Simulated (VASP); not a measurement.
# Li (Im-3m) in VASP: notebook

The runs below take Li through single point, with PBE, PBEsol.

Program: VASP 6.6.1. These are calculated values, not measurements. Logs are shortened: lines on timing, memory, paths and dates and some standing lists are left out, and cuts for length are marked.

**1. Starting point**

Symmetry: Im-3m, No. 229, cubic system. The conventional cell has a = 3.362 Å, b = 3.362 Å, c = 3.362 Å, α = 90.00°, β = 90.00°, γ = 90.00°. Around Li (site symmetry m-3m) lie 8 Li at 2.91 Å.

**2. Single point, PBE**

Input file INCAR:

```
PREC = Accurate
ENCUT = 520
EDIFF = 1E-6
ISMEAR = 0
SIGMA = 0.1
LREAL = False
LASPH = True
NELM = 80
ALGO = Fast
ISIF = 2
LWAVE = False
LCHARG = False
GGA = PE
NBANDS = 8
```

Input file KPOINTS:

```
regular mesh
0
Gamma
  16 16 16
```

Input file POSCAR:

```
Li
1.0
   -1.6807812915      1.6807812915      1.6807812915
    1.6807812915     -1.6807812915      1.6807812915
    1.6807812915      1.6807812915     -1.6807812915
Li
1
Direct
    0.0000000000      0.0000000000      0.0000000000
```

Potentials or basis: VASP PAW PBE potentials, release 64 (Li_sv).

Launch:

```bash
cat potpaw_PBE.64/Li_sv/POTCAR > POTCAR
mpirun -np 1 vasp_std > vasp.out
```

OUTCAR:

```text
PREC = Accurate
   ENCUT = 520
   EDIFF = 1E-6
   ISMEAR = 0
   LREAL = False
   LASPH = True
   NELM = 80
   ISIF = 2
   GGA = PE

 ion  position               nearest neighbor table
   1  0.000  0.000  0.000-

  LATTYP: Found a body centered cubic cell.
 ALAT       =     3.3615625830

  Lattice vectors:

 A1 = (  -1.6807812915,   1.6807812915,   1.6807812915)
 A2 = (   1.6807812915,  -1.6807812915,   1.6807812915)
 A3 = (   1.6807812915,   1.6807812915,  -1.6807812915)

Analysis of symmetry for initial positions (statically):
=====================================================================
 Subroutine PRICEL returns:
 Original cell was already a primitive cell.

 Routine SETGRP: Setting up the symmetry group for a
 body centered cubic supercell.

 Subroutine GETGRP returns: Found 48 space group operations
 (whereof 48 operations were pure point group operations)
 out of a pool of 48 trial point group operations.

The static configuration has the point symmetry O_h .

Analysis of symmetry for dynamics (positions and initial velocities):
=====================================================================
 Subroutine PRICEL returns:
 Original cell was already a primitive cell.

 Routine SETGRP: Setting up the symmetry group for a
 body centered cubic supercell.

 Subroutine GETGRP returns: Found 48 space group operations
 (whereof 48 operations were pure point group operations)
 out of a pool of 48 trial point group operations.

The dynamic configuration has the point symmetry O_h .

 Subroutine INISYM returns: Found 48 space group operations
 (whereof 48 operations are pure point group operations),
 and found     1 'primitive' translations

----------------------------------------------------------------------------------------

                                     Primitive cell

  volume of cell :      18.9930

  direct lattice vectors                    reciprocal lattice vectors
    -1.680781291  1.680781291  1.680781291     0.000000000  0.297480703  0.297480703
     1.680781291 -1.680781291  1.680781291     0.297480703  0.000000000  0.297480703
     1.680781291  1.680781291 -1.680781291     0.297480703  0.297480703  0.000000000

  length of vectors
     2.911198593  2.911198593  2.911198593     0.420701245  0.420701245  0.420701245

  position of ions in fractional coordinates (direct lattice)
     0.000000000  0.000000000  0.000000000

  ion indices of the primitive-cell ions
   primitive index   ion index
                 1           1

----------------------------------------------------------------------------------------

 KPOINTS: regular mesh

Automatic generation of k-mesh.
 Grid dimensions read from file:
 generate k-points for:   16   16   16

 Generating k-lattice:

  Cartesian coordinates                     Fractional coordinates (reciprocal lattice)
     0.000000000  0.018592544  0.018592544     0.062500000  0.000000000  0.000000000
     0.018592544  0.000000000  0.018592544     0.000000000  0.062500000  0.000000000
     0.018592544  0.018592544  0.000000000     0.000000000  0.000000000  0.062500000

  Length of vectors
     0.026293828  0.026293828  0.026293828

  Shift w.r.t. Gamma in fractional coordinates (k-lattice)
     0.000000000  0.000000000  0.000000000

 Subroutine IBZKPT returns following result:
 ===========================================

 Found    145 irreducible k-points:

 Following reciprocal coordinates:
            Coordinates               Weight
  0.000000  0.000000  0.000000      1.000000
  0.062500  0.000000  0.000000     12.000000
  0.125000  0.000000  0.000000     12.000000
  0.187500  0.000000  0.000000     12.000000
  0.250000  0.000000  0.000000     12.000000
  0.312500  0.000000  0.000000     12.000000
[... 16 lines left out ...]
  0.187500  0.187500  0.000000     24.000000
  0.250000  0.187500  0.000000     48.000000
 [... further k-points ...]
   k-points           NKPTS =    145   k-points in BZ     NKDIM =    145   number of bands    NBANDS=      8
   number of dos      NEDOS =    301   number of ions     NIONS =      1
   total plane-waves  NPLWV =  13824
   dimension x,y,z NGX =    24 NGY =   24 NGZ =   24
   dimension x,y,z NGXF=    48 NGYF=   48 NGZF=   48
   ions per type =               1
   NGX,Y,Z   is equivalent  to a cutoff of  13.71, 13.71, 13.71 a.u.
   NGXF,Y,Z  is equivalent  to a cutoff of  27.41, 27.41, 27.41 a.u.
 SYSTEM =  unknown system
   PREC   = accura    normal or accurate (medium, high low for compatibility)
   ISTART =      0    job   : 0-new  1-cont  2-samecut
   ICHARG =      2    charge: 1-file 2-atom 10-const
   ISPIN  =      1    spin polarized calculation?
   LNONCOLLINEAR =      F non collinear calculations
   LSORBIT =      F    spin-orbit coupling
   LASPH  =      T    aspherical Exc in radial PAW
   ENCUT  =  520.0 eV  38.22 Ry    6.18 a.u.   5.41  5.41  5.41*2*pi/ulx,y,z
   NELM   =     80;   NELMIN=  2; NELMDL= -5     # of ELM steps
   EDIFF  = 0.1E-05   stopping-criterion for ELM
   LREAL  =      F    real-space projection
   EDIFFG = 0.1E-04   stopping-criterion for IOM
   NSW    =      0    number of steps for IOM
   IBRION =     -1    ionic relax: 0-MD 1-quasi-New 2-CG
   NFREE  =      0    steps in history (QN), initial steepest desc. (CG)
   ISIF   =      2    stress and relaxation
   ISYM   =      2    0-nonsym 1-usesym 2-fastsym
   POTIM  = 0.5000    time-step for ionic-motion
   TEBEG  =    0.0;   TEEND  =   0.0 temperature during run
   PSTRESS=    0.0 pullay stress
   NELECT =       3.0000    total number of electrons
   NUPDOWN=      -1.0000    fix difference up-down
   EMIN   =  10.00;   EMAX   =-10.00  energy-range for DOS
   EFERMI =   0.00;   METHOD = LEGACY
   ISMEAR =     0;   SIGMA  =   0.10  broadening in eV -4-tet -1-fermi 0-gaus
   EFERMI_NEDOS =   21; number of points for ismear=-14 and -15
   IALGO  =     68    algorithm
   IMIX   =      4    mixing-type and parameters
     AMIX     =   0.40;   BMIX     =  1.00
     AMIX_MAG =   1.60;   BMIX_MAG =  1.00
  volume/ion in A,a.u.               =      18.99       128.17
  Fermi-wavevector in a.u.,A,eV,Ry     =   0.884947  1.672308 10.655153  0.783132
  Thomas-Fermi vector in A             =   2.005915
   LORBIT       =      0    0 simple, 1 ext, 2 COOP (PROOUT), +10 PAW based schemes
   GGA     = PE    functional components
   LHFCALC =     F    Hartree Fock is set to
   AEXX    =    0.0000 exact exchange contribution
   IVDW    =     0    specifies the selected vdW correction
   LEPSILON=     F    determine dielectric tensor
   LRPA    =     F    only Hartree local field effects (RPA)
 non-spin polarized calculation
 RMM-DIIS sequential band-by-band and
 Gauss-broadening in eV      SIGMA  =   0.10
  energy-cutoff  :      520.00
  volume of cell :       18.99
 maximum number of plane-waves:       533
 NGX is ok and might be reduce to    24
   NGX = 11   NGY = 11   NGZ = 11

 number of electron       3.0000006 magnetization

 Free energy of the ion-electron system (eV)
  ---------------------------------------------------
  ext. energy  EPLUGINS =         0.00000000
  ---------------------------------------------------
  free energy    TOTEN  =        -1.90181287 eV

  energy without entropy =       -1.89892356  energy(sigma->0) =       -1.90036821

 E-fermi :   0.8061     XC(G=0):  -7.2049

 val. band max:        0.7876703000   @ k =   0.2500   0.2500   0.0000
 cond. band min:       0.8113244912   @ k =   0.3750   0.0625   0.0625
 fundamental gap:      0.0236541912
 Fermi energy:         0.8061101701

 k-point     1 :       0.0000    0.0000    0.0000
  band No.  band energies     occupation
      1     -45.6119      2.00000
      2      -2.8322      2.00000
      3      16.1123      0.00000
      4      16.1123      0.00000
      5      16.1124      0.00000
      6      21.0201      0.00000
      7      21.0201      0.00000
      8      21.0204      0.00000

 k-point     2 :       0.0625    0.0000    0.0000
  band No.  band energies     occupation
      1     -45.6109      2.00000
      2      -2.7567      2.00000
      3      15.5820      0.00000
      4      15.7120      0.00000
      5      15.9732      0.00000
      6      19.7968      0.00000
      7      19.9984      0.00000
      8      21.2465      0.00000

 k-point     3 :       0.1250    0.0000    0.0000
  band No.  band energies     occupation
      1     -45.6081      2.00000
      2      -2.5296      2.00000
      3      14.0364      0.00000
      4      14.8637      0.00000
      5      15.5795      0.00000
      6      18.7089      0.00000
      7      18.7484      0.00000
      8      20.8388      0.00000

 k-point     4 :       0.1875    0.0000    0.0000
  band No.  band energies     occupation
      1     -45.6041      2.00000
      2      -2.1512      2.00000
      3      11.9920      0.00000
      4      13.9614      0.00000
      5      15.0236      0.00000
      6      17.5865      0.00000
      7      18.3622      0.00000
      8      20.9001      0.00000

 k-point     5 :       0.2500    0.0000    0.0000
  band No.  band energies     occupation
      1     -45.5992      2.00000
      2      -1.6224      2.00000
      3       9.9112      0.00000
      4      13.1584      0.00000
      5      14.4345      0.00000
      6      16.6611      0.00000
      7      18.2920      0.00000
      8      21.3333      0.00000
[... 177 lines left out ...]
 k-point    22 :       0.4375    0.1250    0.0000
  band No.  band energies     occupation
      1     -45.5858      2.00000
      2       1.3485      0.00000
      3       4.3083      0.00000
      4      10.0756      0.00000
      5      12.1558      0.00000
      6      17.5669      0.00000
      7      19.4796      0.00000
      8      24.3840      0.00000

 k-point    23 :       0.1875    0.1875    0.0000
  band No.  band energies     occupation
      1     -45.5933      2.00000
      2      -0.7840      2.00000
      3       8.6274      0.00000
      4      10.2046      0.00000
      5      12.9277      0.00000
      6      18.4199      0.00000
      7      19.1447      0.00000
      8      22.3116      0.00000

 k-point    24 :       0.2500    0.1875    0.0000
  band No.  band energies     occupation
      1     -45.5896      2.00000
      2      -0.0335      2.00000
      3       7.0597      0.00000
      4       9.4338      0.00000
      5      12.5029      0.00000
      6      18.5994      0.00000
      7      19.4872      0.00000
      8      23.0689      0.00000

 [... further k-points ...]
[... 5 lines left out ...]
  --------------------------------------------------------------------------------------
  -------------------------------------------------------------------------------------
  Total        0.1128854      0.1128854      0.1128854      0.0000000     -0.0000000      0.0000000
  in kB        9.5225846      9.5225846      9.5225846      0.0000000     -0.0000000      0.0000000
  external PRESSURE =       9.5225846 kB  Pullay stress =       0.0000000 kB

 VOLUME and BASIS-vectors are now :
 -----------------------------------------------------------------------------
  energy-cutoff  :      520.00
  volume of cell :       18.99
      direct lattice vectors                 reciprocal lattice vectors
    -1.680781291  1.680781291  1.680781291     0.000000000  0.297480703  0.297480703
     1.680781291 -1.680781291  1.680781291     0.297480703  0.000000000  0.297480703
     1.680781291  1.680781291 -1.680781291     0.297480703  0.297480703  0.000000000

 POSITION                                       TOTAL-FORCE (eV/Angst)
 -----------------------------------------------------------------------------------
      0.00000      0.00000      0.00000         0.000000      0.000000      0.000000
 -----------------------------------------------------------------------------------
    total drift:                                0.000000      0.000000     -0.000000

  FREE ENERGIE OF THE ION-ELECTRON SYSTEM (eV)
  ---------------------------------------------------
  free  energy   TOTEN  =        -1.9018128674 eV

  energy  without entropy=       -1.8989235604  energy(sigma->0) =       -1.90036821
```

Wall time 12 s (1 thread of Intel Xeon Platinum 8375C at 2.90GHz (Ice Lake), shared host); peak memory 0.14 GiB.

Results:

* Free energy: -1.9018 eV
* Band gap on the k mesh: none (metal or under the smearing width)

Levels at points of the mesh, in eV from the Fermi level:
| k point | band 1 | band 2 | band 3 | band 4 | band 5 | band 6 |
| --- | --- | --- | --- | --- | --- | --- |
| (0.00, 0.00, 0.00) | -46.42 | -3.64 | 15.31 | 15.31 | 15.31 | 20.21 |
| (0.50, 0.00, 0.00) | -46.39 | 0.24 | 3.49 | 10.85 | 12.37 | 14.20 |
| (0.50, 0.50, 0.50) | -46.38 | 5.77 | 5.77 | 5.77 | 8.07 | 8.07 |

Caveat: the cutoff is under 1.25 times the usual one of these potentials, so pressure, stress and relaxed cells hold a basis-set (Pulay) error.

**3. Single point, PBE**

This run uses another cell than the first one, of 19.60 Å³/atom, 1.032 times its volume.

Input file INCAR:

```
ALGO     = Normal         # electronic algorithm
EDIFF    = 1E-6           # SCF threshold, eV
ENCUT    = 520            # plane-wave cutoff, eV
GGA      = PE             # functional
ISIF     = 2              # what is computed and relaxed
ISMEAR   = 0              # smearing method
LASPH    = T              # aspherical terms in the spheres
LCHARG   = F              # write CHGCAR
LREAL    = F              # projectors in reciprocal space
LWAVE    = F              # write WAVECAR
NBANDS   = 8              # bands
NELM     = 60             # most SCF steps
PREC     = Accurate       # precision mode
SIGMA    = 0.1            # smearing width, eV
```

Input file KPOINTS:

```
k-points
0
Gamma
  16 16 16
```

Input file POSCAR:

```
Li
1.0
   -1.6984750264      1.6984750264      1.6984750264
    1.6984750264     -1.6984750264      1.6984750264
    1.6984750264      1.6984750264     -1.6984750264
Li
1
Direct
    0.0000000000      0.0000000000      0.0000000000
```

Potentials or basis: VASP PAW PBE potentials, release 64 (Li_sv).

Launch:

```bash
cat potpaw_PBE.64/Li_sv/POTCAR > POTCAR
mpirun -np 1 vasp_std > vasp.out
```

Run time: 9.3 s. Hardware: 1 thread of Intel Xeon Platinum 8375C at 2.90GHz (Ice Lake), shared host; peak memory 0.13 GiB.

The run converged. Its results:

| Quantity | Value |
| --- | --- |
| Free energy | -1.9048 eV |
| Band gap on the k mesh | none (metal or under the smearing width) |

Levels at points of the mesh, in eV from the Fermi level:
```tsv
k point	band 1	band 2	band 3	band 4
(0.00, 0.00, 0.00)	-46.47	-3.60	14.97	14.97
(0.50, 0.00, 0.00)	-46.44	0.24	3.38	10.61
(0.50, 0.50, 0.50)	-46.43	5.65	5.65	5.65
```

Caveat: the cutoff is under 1.25 times the usual one of these potentials, so pressure, stress and relaxed cells hold a basis-set (Pulay) error.

**4. Single point, PBE**

This run uses another cell than the first one, of 20.81 Å³/atom, 1.096 times its volume.

Input file INCAR:

```
SYSTEM = Li
PREC = Accurate
ENCUT = 520
EDIFF = 1E-7
ISMEAR = 0
SIGMA = 0.1
LREAL = .FALSE.
LASPH = .TRUE.
NELM = 100
ALGO = Fast
ISIF = 2
LWAVE = .FALSE.
LCHARG = .FALSE.
GGA = PE
NBANDS = 8
```

Input file KPOINTS:

```
Automatic mesh
0
G
  16 16 16
  0 0 0
```

Input file POSCAR:

```
Li
1.0
   -1.7327969003      1.7327969003      1.7327969003
    1.7327969003     -1.7327969003      1.7327969003
    1.7327969003      1.7327969003     -1.7327969003
Li
1
Direct
    0.0000000000      0.0000000000      0.0000000000
```

Launch:

```bash
cat potpaw_PBE.64/Li_sv/POTCAR > POTCAR
mpirun -np 1 vasp_std > vasp.out
```

Run time: 15 s. Hardware: 1 thread of Intel Xeon Platinum 8375C at 2.90GHz (Ice Lake), shared host; peak memory 0.14 GiB.

It converged, with:

* Free energy: -1.9055 eV
* Band gap on the k mesh: none (metal or under the smearing width)

Levels at points of the mesh, in eV from the Fermi level:
```tsv
k point	band 1	band 2	band 3	band 4
(0.00, 0.00, 0.00)	-46.57	-3.52	14.34	14.34
(0.50, 0.00, 0.00)	-46.55	0.26	3.18	10.18
(0.50, 0.50, 0.50)	-46.54	5.43	5.43	5.43
```

Caveat: the cutoff is under 1.25 times the usual one of these potentials, so pressure, stress and relaxed cells hold a basis-set (Pulay) error.

**5. Single point, PBE**

This run uses another cell than the first one, of 21.42 Å³/atom, 1.128 times its volume.

Input file INCAR:

```
PREC = Accurate ; ENCUT = 520
EDIFF = 1E-6 ; ISMEAR = 0
SIGMA = 0.1 ; LREAL = F
LASPH = T ; NELM = 100
ALGO = Fast ; ISIF = 2
LWAVE = F ; LCHARG = F
GGA = PE ; NBANDS = 8
```

Input file KPOINTS:

```
Automatic mesh
0
Gamma
  16 16 16
```

Input file POSCAR:

```
Li
1.0
   -1.7494594311      1.7494594311      1.7494594311
    1.7494594311     -1.7494594311      1.7494594311
    1.7494594311      1.7494594311     -1.7494594311
Li
1
Direct
    0.0000000000      0.0000000000      0.0000000000
```

Launch:

```bash
cat potpaw_PBE.64/Li_sv/POTCAR > POTCAR
mpirun -np 1 vasp_std > vasp.out
```

It took 13 s on 1 thread of Intel Xeon Platinum 8375C at 2.90GHz (Ice Lake), shared host; peak memory 0.14 GiB.

Results (log left out):

- Free energy: -1.9037 eV
- Band gap on the k mesh: none (metal or under the smearing width)

Levels at points of the mesh, in eV from the Fermi level:
```
           k point  band 1  band 2  band 3  band 4  band 5
(0.00, 0.00, 0.00)  -46.62   -3.48   14.05   14.05   14.05
(0.50, 0.00, 0.00)  -46.60    0.27    3.09    9.98   11.41
(0.50, 0.50, 0.50)  -46.59    5.33    5.33    5.33    7.54
```

Caveat: the cutoff is under 1.25 times the usual one of these potentials, so pressure, stress and relaxed cells hold a basis-set (Pulay) error.

(Continued in part 2 of 2.)
